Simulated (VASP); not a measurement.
# BeOs3: accuracy against cost in the SCF solver and smearing, part 4 of 5

How sensitive are energy, pressure and forces of BeOs3 to the SCF solver and smearing? The atoms are off their equilibrium sites, so that forces can be compared too. The series runs use PBEsol, on a cell relaxed with PBE. The cell is invented: it takes the structure of a Materials Project entry for MgRh3 (space group 44 there), with all of its atoms replaced by other elements, volume scaled by an estimate. It may not be a known or stable phase.

VASP 6.6.1, plane waves and PAW; the level of theory is named at each step.

Still holding for the runs below: The k-mesh is coarse for a metal.

So far. Step 10 (SCF solver: AMIX = 0.8): Against the first of the series the energy stays within 0.01 meV an atom and the pressure within 0.01 GPa, after 16 cycles in 81 s. Step 11 (SCF solver: IMIX = 1, AMIX = 0.2): Against the first of the series the energy stays within 0.01 meV an atom; the pressure moves by -0.02 GPa, after 32 cycles in 2.2 min.

## Step 13: Smearing: ISMEAR = -1, SIGMA = 0.01

This step: PBEsol; plane waves and PAW (Os, Be); invented cell (VASP 6.6.1).

Smearing steadies the sum over the Fermi surface at the price of an entropy term.

The input, INCAR:

```
SYSTEM = BeOs3
PREC = Accurate
ENCUT = 400
EDIFF = 1E-06
NELM = 100
ISMEAR = -1
SIGMA = 0.01
LREAL = .FALSE.
ALGO = Normal
GGA = PS
LORBIT = 11
LWAVE = .FALSE.
LCHARG = .FALSE.
KPAR = 2
ISIF = 2
```

The input, POSCAR:

```
BeOs3
1.0
   -1.3664569133      4.3516864410      2.2734699165
    1.3664569133     -4.3516864410      2.2734699165
    1.3664569133      4.3516864410     -2.2734699165
Os Be
3 1
Direct
    0.7281230000      0.0025310000      0.7418340000
    0.2645100000     -0.0014330000      0.2696020000
    0.6890260000      0.6871380000     -0.0003980000
    0.1554780000      0.6490780000      0.4984420000
```

The input, KPOINTS:

```
Automatic mesh
0
Gamma
5 8 7
0 0 0
```

PAW data sets: Os and Be (PBE family, release 64).

Command:

```console
> mpirun -np 2 vasp_std
```

The log of the run:

```text
[... set-up lines as in an earlier step ...]
 entering main loop
       N       E                     dE             d eps       ncg     rms          rms(c)
DAV:   1     0.122883932153E+03    0.12288E+03   -0.10501E+04  4794   0.116E+03
DAV:   2    -0.284827905775E+02   -0.15137E+03   -0.14726E+03  5041   0.398E+02
DAV:   3    -0.422273290497E+02   -0.13745E+02   -0.13248E+02  7071   0.799E+01
DAV:   4    -0.425865563814E+02   -0.35923E+00   -0.35764E+00  5832   0.163E+01
DAV:   5    -0.425937981368E+02   -0.72418E-02   -0.72248E-02  7191   0.194E+00    0.278E+01
DAV:   6    -0.402619257765E+02    0.23319E+01   -0.78663E+00  6940   0.185E+01    0.112E+01
DAV:   7    -0.401167599311E+02    0.14517E+00   -0.30922E+00  7784   0.135E+01    0.493E+00
DAV:   8    -0.399018672717E+02    0.21489E+00   -0.15398E+00  8193   0.105E+01    0.203E+00
DAV:   9    -0.398786794813E+02    0.23188E-01   -0.11328E-01  6161   0.258E+00    0.440E-01
DAV:  10    -0.398781499523E+02    0.52953E-03   -0.10567E-02  7571   0.753E-01    0.173E-01
DAV:  11    -0.398777961444E+02    0.35381E-03   -0.25763E-03  7820   0.454E-01    0.717E-02
DAV:  12    -0.398777490017E+02    0.47143E-04   -0.41856E-04  8201   0.171E-01    0.415E-02
DAV:  13    -0.398777501018E+02   -0.11001E-05   -0.41832E-05  6708   0.584E-02    0.872E-03
DAV:  14    -0.398777479336E+02    0.21682E-05   -0.32813E-06  3216   0.200E-02    0.516E-03
DAV:  15    -0.398777475645E+02    0.36907E-06   -0.55105E-07  2681   0.713E-03
   1 F= -.39877748E+02 E0= -.39877220E+02  d E =-.105424E-02
```

Run time: 71 s. Hardware: 2 MPI ranks of AMD EPYC 9R14 (Zen 4), shared host; peak memory 0.46 GiB.

From OUTCAR (step 13):

```text
   NELECT =      26.0000    total number of electrons

 E-fermi :   7.6471

 k-point     1 :       0.0000    0.0000    0.0000
  band No.  band energies     occupation
    ...
      8       5.7235      2.00000
      9       6.4020      2.00000
     10       6.4155      2.00000
     11       6.5651      2.00000
     12       6.6752      2.00000
     13       7.9041      0.00000
     14       8.0401      0.00000
     15       8.7934      0.00000
     16       9.1039      0.00000
     17       9.2010      0.00000

  Total       -3.2427234     -2.4581895     -2.8115616     -0.0842134     -0.0531622      0.0272108
  in kB      -96.0766257    -72.8321633    -83.3020036     -2.4951055     -1.5751088      0.8062128
  external PRESSURE =     -84.0702642 kB  Pullay stress =       0.0000000 kB

 POSITION                                       TOTAL-FORCE (eV/Angst)
 -----------------------------------------------------------------------------------
      0.02219      6.38578     -0.02542        -0.172757     -0.047345      0.388923
      1.37146     -2.02116      2.25864        -0.015640      0.079111      0.091032
      1.36333      4.35817      0.85610         0.164628      0.019744     -0.414571
      1.35558      0.02107      0.69594         0.023769     -0.051511     -0.065383
 -----------------------------------------------------------------------------------
    total drift:                               -0.000008      0.000022     -0.000093

  FREE ENERGIE OF THE ION-ELECTRON SYSTEM (eV)
  ---------------------------------------------------
  free  energy   TOTEN  =       -39.8777475645 eV

  energy  without entropy=      -39.8766933199  energy(sigma->0) =      -39.87722044

[... 8 parts as in an earlier step ...]

[... 9 further parts left out ...]
```

This step gave:

```yaml
scf_cycles: 15
free_energy_toten: -39.88 eV
fermi_energy: 7.647 eV
pressure: -8.407 GPa
```

The series starts at -9.9693 eV an atom and -8.41 GPa, after 15 cycles in 71 s. The entropy term T·S comes to 0.26 meV an atom in size.

## Step 14: Smearing: ISMEAR = -1, SIGMA = 0.05

Changes to INCAR since step 13:

```diff
@@ -6,3 +6,3 @@
 ISMEAR = -1
-SIGMA = 0.01
+SIGMA = 0.05
 LREAL = .FALSE.
```

POSCAR is that of step 13.

KPOINTS is that of step 13.

Command:

```console
> mpirun -np 2 vasp_std
```

The log of the run:

```text
[... set-up lines as in an earlier step ...]
 entering main loop
       N       E                     dE             d eps       ncg     rms          rms(c)
[... 15 cycles as in an earlier step ...]
   1 F= -.39888354E+02 E0= -.39877498E+02  d E =-.217107E-01
```

Run time: 70 s. Hardware: 2 MPI ranks; peak memory 0.45 GiB; 2.3 min of CPU time.

Parts of OUTCAR (step 14):

```text
[... 6 parts as in an earlier step ...]

[... 1 further part left out ...]
[key lines of the parts left out:]
E-fermi :   7.6614
```

Against the run before the energy at zero width moves by -0.07 meV an atom and the pressure by +0.04 GPa, after 15 cycles in 70 s. The entropy term T·S comes to 5.43 meV an atom in size.

## Step 15: Smearing: ISMEAR = -1, SIGMA = 0.1

Changes to INCAR since step 14:

```diff
@@ -6,3 +6,3 @@
 ISMEAR = -1
-SIGMA = 0.05
+SIGMA = 0.1
 LREAL = .FALSE.
```

POSCAR is that of step 14.

KPOINTS is that of step 14.

Command:

```console
> mpirun -np 2 vasp_std
```

The log of the run:

```text
[... set-up lines as in an earlier step ...]
 entering main loop
       N       E                     dE             d eps       ncg     rms          rms(c)
DAV:   1     0.122859469064E+03    0.12286E+03   -0.10501E+04  4794   0.116E+03
DAV:   2    -0.285185640122E+02   -0.15138E+03   -0.14727E+03  5041   0.398E+02
DAV:   3    -0.422666981989E+02   -0.13748E+02   -0.13260E+02  7071   0.800E+01
DAV:   4    -0.426274773901E+02   -0.36078E+00   -0.35836E+00  5832   0.163E+01
[...]
DAV:  13    -0.399217534822E+02    0.95507E-06   -0.25043E-05  6673   0.465E-02    0.655E-03
DAV:  14    -0.399217518872E+02    0.15950E-05   -0.28547E-06  3036   0.155E-02    0.370E-03
DAV:  15    -0.399217516329E+02    0.25431E-06   -0.47353E-07  2669   0.794E-03
   1 F= -.39921752E+02 E0= -.39876501E+02  d E =-.905015E-01
```

Elapsed: 72 s, on 2 MPI ranks; peak memory 0.46 GiB; 2.4 min of CPU time.

Parts of OUTCAR (step 15):

```text
  Total       -3.1719406     -2.4309444     -2.7153553     -0.1098446     -0.0557825      0.0713886
  in kB      -93.9794489    -72.0249335    -80.4515670     -3.2545170     -1.6527454      2.1151293
  external PRESSURE =     -82.1519832 kB  Pullay stress =       0.0000000 kB

 POSITION                                       TOTAL-FORCE (eV/Angst)
 -----------------------------------------------------------------------------------
      0.02219      6.38578     -0.02542        -0.163321     -0.042857      0.359177
      1.37146     -2.02116      2.25864        -0.000280      0.063004      0.125298
      1.36333      4.35817      0.85610         0.140472      0.035389     -0.419744
      1.35558      0.02107      0.69594         0.023129     -0.055537     -0.064732
 -----------------------------------------------------------------------------------
    total drift:                                0.000005     -0.000035      0.000000

  FREE ENERGIE OF THE ION-ELECTRON SYSTEM (eV)
  ---------------------------------------------------
  free  energy   TOTEN  =       -39.9217516329 eV

  energy  without entropy=      -39.8312501204  energy(sigma->0) =      -39.87650088

[... 2 parts as in an earlier step ...]

[... 1 further part left out ...]
[key lines of the parts left out:]
E-fermi :   7.6700
```

Against the run before the energy at zero width moves by +0.25 meV an atom and the pressure by +0.15 GPa, after 15 cycles in 72 s. The entropy term T·S comes to 22.63 meV an atom in size.

## Step 16: Smearing: ISMEAR = -1, SIGMA = 0.2

Changes to INCAR since step 15:

```diff
@@ -6,3 +6,3 @@
 ISMEAR = -1
-SIGMA = 0.1
+SIGMA = 0.2
 LREAL = .FALSE.
```

POSCAR is that of step 15.

KPOINTS is that of step 15.

Command:

```console
> mpirun -np 2 vasp_std
```

The log of the run:

```text
[... set-up lines as in an earlier step ...]
 entering main loop
       N       E                     dE             d eps       ncg     rms          rms(c)
DAV:   1     0.122785032070E+03    0.12279E+03   -0.10501E+04  4794   0.116E+03
DAV:   2    -0.286204670614E+02   -0.15141E+03   -0.14729E+03  5041   0.398E+02
DAV:   3    -0.423877853666E+02   -0.13767E+02   -0.13279E+02  7071   0.800E+01
DAV:   4    -0.427515525127E+02   -0.36377E+00   -0.36099E+00  5832   0.164E+01
[...]
DAV:  13    -0.400608522113E+02    0.72172E-06   -0.24133E-05  5869   0.450E-02    0.784E-03
DAV:  14    -0.400608504518E+02    0.17595E-05   -0.30892E-06  3234   0.156E-02    0.401E-03
DAV:  15    -0.400608501431E+02    0.30871E-06   -0.58935E-07  2671   0.896E-03
   1 F= -.40060850E+02 E0= -.39872525E+02  d E =-.376650E+00
```

Elapsed: 72 s, on 2 MPI ranks; peak memory 0.46 GiB.

From OUTCAR (step 16):

```text
  Total       -2.8576395     -2.3286519     -2.5090571     -0.1279909     -0.0543375      0.0905462
  in kB      -84.6672169    -68.9941723    -74.3392875     -3.7921614     -1.6099309      2.6827363
  external PRESSURE =     -76.0002256 kB  Pullay stress =       0.0000000 kB

 POSITION                                       TOTAL-FORCE (eV/Angst)
 -----------------------------------------------------------------------------------
      0.02219      6.38578     -0.02542        -0.163241      0.037439      0.334033
      1.37146     -2.02116      2.25864         0.005164     -0.036621      0.096065
      1.36333      4.35817      0.85610         0.135302      0.052727     -0.366108
      1.35558      0.02107      0.69594         0.022774     -0.053546     -0.063990
 -----------------------------------------------------------------------------------
    total drift:                                0.000008     -0.000048      0.000025

  FREE ENERGIE OF THE ION-ELECTRON SYSTEM (eV)
  ---------------------------------------------------
  free  energy   TOTEN  =       -40.0608501431 eV

  energy  without entropy=      -39.6842001379  energy(sigma->0) =      -39.87252514

[... 2 parts as in an earlier step ...]

[... 1 further part left out ...]
[key lines of the parts left out:]
E-fermi :   7.6957
```

Against the run before the energy at zero width moves by +0.99 meV an atom and the pressure by +0.62 GPa, after 15 cycles in 72 s. The entropy term T·S comes to 94.16 meV an atom in size.

## Step 17: Smearing: ISMEAR = 1, SIGMA = 0.01

Changes to INCAR since step 16:

```diff
@@ -5,4 +5,4 @@
 NELM = 100
-ISMEAR = -1
-SIGMA = 0.2
+ISMEAR = 1
+SIGMA = 0.01
 LREAL = .FALSE.
```

POSCAR is that of step 16.

KPOINTS is that of step 16.

Command:

```console
> mpirun -np 2 vasp_std
```

The log of the run:

```text
[... set-up lines as in an earlier step ...]
 entering main loop
       N       E                     dE             d eps       ncg     rms          rms(c)
DAV:   1     0.122884061840E+03    0.12288E+03   -0.10501E+04  4794   0.116E+03
DAV:   2    -0.284823172022E+02   -0.15137E+03   -0.14726E+03  5041   0.398E+02
DAV:   3    -0.422268565144E+02   -0.13745E+02   -0.13244E+02  7071   0.799E+01
DAV:   4    -0.425859917529E+02   -0.35914E+00   -0.35767E+00  5832   0.163E+01
[...]
DAV:  13    -0.398772311573E+02   -0.26784E-05   -0.31947E-05  5306   0.519E-02    0.739E-03
DAV:  14    -0.398772292237E+02    0.19337E-05   -0.25137E-06  3287   0.145E-02    0.529E-03
DAV:  15    -0.398772288341E+02    0.38957E-06   -0.81878E-07  2672   0.904E-03
   1 F= -.39877229E+02 E0= -.39877242E+02  d E =0.386821E-04
```

It took 67 s on 2 MPI ranks; peak memory 0.46 GiB; 2.2 min of CPU time.

Parts of OUTCAR (step 17):

```text
  Total       -3.2534959     -2.4516947     -2.8092996     -0.1056387     -0.0473499      0.0292237
  in kB      -96.3957981    -72.6397313    -83.2349841     -3.1299043     -1.4029005      0.8658518
  external PRESSURE =     -84.0901711 kB  Pullay stress =       0.0000000 kB

 POSITION                                       TOTAL-FORCE (eV/Angst)
 -----------------------------------------------------------------------------------
      0.02219      6.38578     -0.02542        -0.168803     -0.055277      0.386519
      1.37146     -2.02116      2.25864        -0.026459      0.085715      0.095358
      1.36333      4.35817      0.85610         0.171800      0.021419     -0.415990
      1.35558      0.02107      0.69594         0.023462     -0.051857     -0.065887
 -----------------------------------------------------------------------------------
    total drift:                               -0.000004     -0.000035      0.000063

  FREE ENERGIE OF THE ION-ELECTRON SYSTEM (eV)
  ---------------------------------------------------
  free  energy   TOTEN  =       -39.8772288341 eV

  energy  without entropy=      -39.8772675163  energy(sigma->0) =      -39.87724173

[... 2 parts as in an earlier step ...]

[... 1 further part left out ...]
[key lines of the parts left out:]
E-fermi :   7.6427
```

Against the first of the series the energy at zero width moves by -0.01 meV an atom while the pressure stays within 0.01 GPa, after 15 cycles in 67 s. The entropy term T·S comes to 0.01 meV an atom in size.

## Step 18: Smearing: ISMEAR = 1, SIGMA = 0.05

Changes to INCAR since step 17:

```diff
@@ -6,3 +6,3 @@
 ISMEAR = 1
-SIGMA = 0.01
+SIGMA = 0.05
 LREAL = .FALSE.
```

POSCAR is that of step 17.

KPOINTS is that of step 17.

Command:

```console
> mpirun -np 2 vasp_std
```

The log of the run:

```text
[... set-up lines as in an earlier step ...]
 entering main loop
       N       E                     dE             d eps       ncg     rms          rms(c)
DAV:   1     0.122884195319E+03    0.12288E+03   -0.10501E+04  4794   0.116E+03
DAV:   2    -0.284824078917E+02   -0.15137E+03   -0.14726E+03  5041   0.398E+02
DAV:   3    -0.422269369480E+02   -0.13745E+02   -0.13248E+02  7071   0.799E+01
DAV:   4    -0.425861475265E+02   -0.35921E+00   -0.35763E+00  5832   0.163E+01
[...]
DAV:  13    -0.398773469390E+02   -0.12480E-05   -0.48354E-05  6715   0.630E-02    0.923E-03
DAV:  14    -0.398773446175E+02    0.23215E-05   -0.42048E-06  3731   0.222E-02    0.479E-03
DAV:  15    -0.398773442287E+02    0.38878E-06   -0.59433E-07  2685   0.698E-03
   1 F= -.39877344E+02 E0= -.39877215E+02  d E =-.386914E-03
```

The job ended after 68 s (2 MPI ranks; peak memory 0.45 GiB; 2.2 min of CPU time).

From OUTCAR (step 18):

```text
  Total       -3.2380079     -2.4634919     -2.8119654     -0.0778051     -0.0563025      0.0196024
  in kB      -95.9369142    -72.9892640    -83.3139662     -2.3052388     -1.6681531      0.5807862
  external PRESSURE =     -84.0800481 kB  Pullay stress =       0.0000000 kB

 POSITION                                       TOTAL-FORCE (eV/Angst)
 -----------------------------------------------------------------------------------
      0.02219      6.38578     -0.02542        -0.173644     -0.043266      0.390758
      1.37146     -2.02116      2.25864        -0.012299      0.074343      0.088148
      1.36333      4.35817      0.85610         0.162161      0.020476     -0.412425
      1.35558      0.02107      0.69594         0.023782     -0.051553     -0.066481
 -----------------------------------------------------------------------------------
    total drift:                               -0.000008      0.000032     -0.000099

  FREE ENERGIE OF THE ION-ELECTRON SYSTEM (eV)
  ---------------------------------------------------
  free  energy   TOTEN  =       -39.8773442287 eV

  energy  without entropy=      -39.8769573143  energy(sigma->0) =      -39.87721526

[... 2 parts as in an earlier step ...]

[... 1 further part left out ...]
[key lines of the parts left out:]
E-fermi :   7.6485
```

Against the run before the energy at zero width moves by +0.01 meV an atom while the pressure stays within 0.01 GPa, after 15 cycles in 68 s. The entropy term T·S comes to 0.10 meV an atom in size.

## Step 19: Smearing: ISMEAR = 1, SIGMA = 0.1

Changes to INCAR since step 18:

```diff
@@ -6,3 +6,3 @@
 ISMEAR = 1
-SIGMA = 0.05
+SIGMA = 0.1
 LREAL = .FALSE.
```

POSCAR is that of step 18.

KPOINTS is that of step 18.

Command:

```console
> mpirun -np 2 vasp_std
```

The log of the run:

```text
[... set-up lines as in an earlier step ...]
 entering main loop
       N       E                     dE             d eps       ncg     rms          rms(c)
DAV:   1     0.122884529284E+03    0.12288E+03   -0.10501E+04  4794   0.116E+03
DAV:   2    -0.284829222812E+02   -0.15137E+03   -0.14725E+03  5041   0.398E+02
DAV:   3    -0.422268570273E+02   -0.13744E+02   -0.13249E+02  7071   0.799E+01
DAV:   4    -0.425864703938E+02   -0.35961E+00   -0.35752E+00  5832   0.163E+01
[...]
DAV:  13    -0.398775990647E+02   -0.27598E-06   -0.32179E-05  6660   0.507E-02    0.740E-03
DAV:  14    -0.398775971814E+02    0.18833E-05   -0.32410E-06  3286   0.187E-02    0.470E-03
DAV:  15    -0.398775967779E+02    0.40349E-06   -0.64820E-07  2680   0.723E-03
   1 F= -.39877597E+02 E0= -.39877571E+02  d E =-.766191E-04
```

The job ended after 67 s (2 MPI ranks; peak memory 0.46 GiB).

Parts of OUTCAR (step 19):

```text
  Total       -3.2444337     -2.4636126     -2.8054788     -0.0768165     -0.0597203      0.0297352
  in kB      -96.1273000    -72.9928390    -83.1217792     -2.2759473     -1.7694143      0.8810064
  external PRESSURE =     -84.0806394 kB  Pullay stress =       0.0000000 kB

 POSITION                                       TOTAL-FORCE (eV/Angst)
 -----------------------------------------------------------------------------------
      0.02219      6.38578     -0.02542        -0.174948     -0.035394      0.380105
      1.37146     -2.02116      2.25864        -0.004397      0.063384      0.094640
      1.36333      4.35817      0.85610         0.156125      0.025025     -0.408609
      1.35558      0.02107      0.69594         0.023220     -0.053016     -0.066137
 -----------------------------------------------------------------------------------
    total drift:                               -0.000008      0.000036     -0.000026

  FREE ENERGIE OF THE ION-ELECTRON SYSTEM (eV)
  ---------------------------------------------------
  free  energy   TOTEN  =       -39.8775967779 eV

  energy  without entropy=      -39.8775201589  energy(sigma->0) =      -39.87757124

[... 2 parts as in an earlier step ...]

[... 1 further part left out ...]
[key lines of the parts left out:]
E-fermi :   7.6546
```

Against the run before the energy at zero width moves by -0.09 meV an atom while the pressure stays within 0.01 GPa, after 15 cycles in 67 s. The entropy term T·S comes to 0.02 meV an atom in size.

(Part 4 of 5 ends here.)

[Lines on the potential files, build, host, timing and source positions are cut from VASP's logs without a mark.]

[Logs are printed without paths, hosts, clocks, repeated set-up lines and the standing remarks that a program may print on its own settings, such as how far it seeks lower states.]

[Hosts, paths, dates, database ids (printed as entryN), source tags and the programs' standing remarks are cut or masked in the printed files.]

[A measured line is paired with the nearest computed mode of its activity, which favours agreement.]

[In band tables of VASP the shares of atoms and orbitals are scaled to a sum of 1 inside the atoms' spheres.]
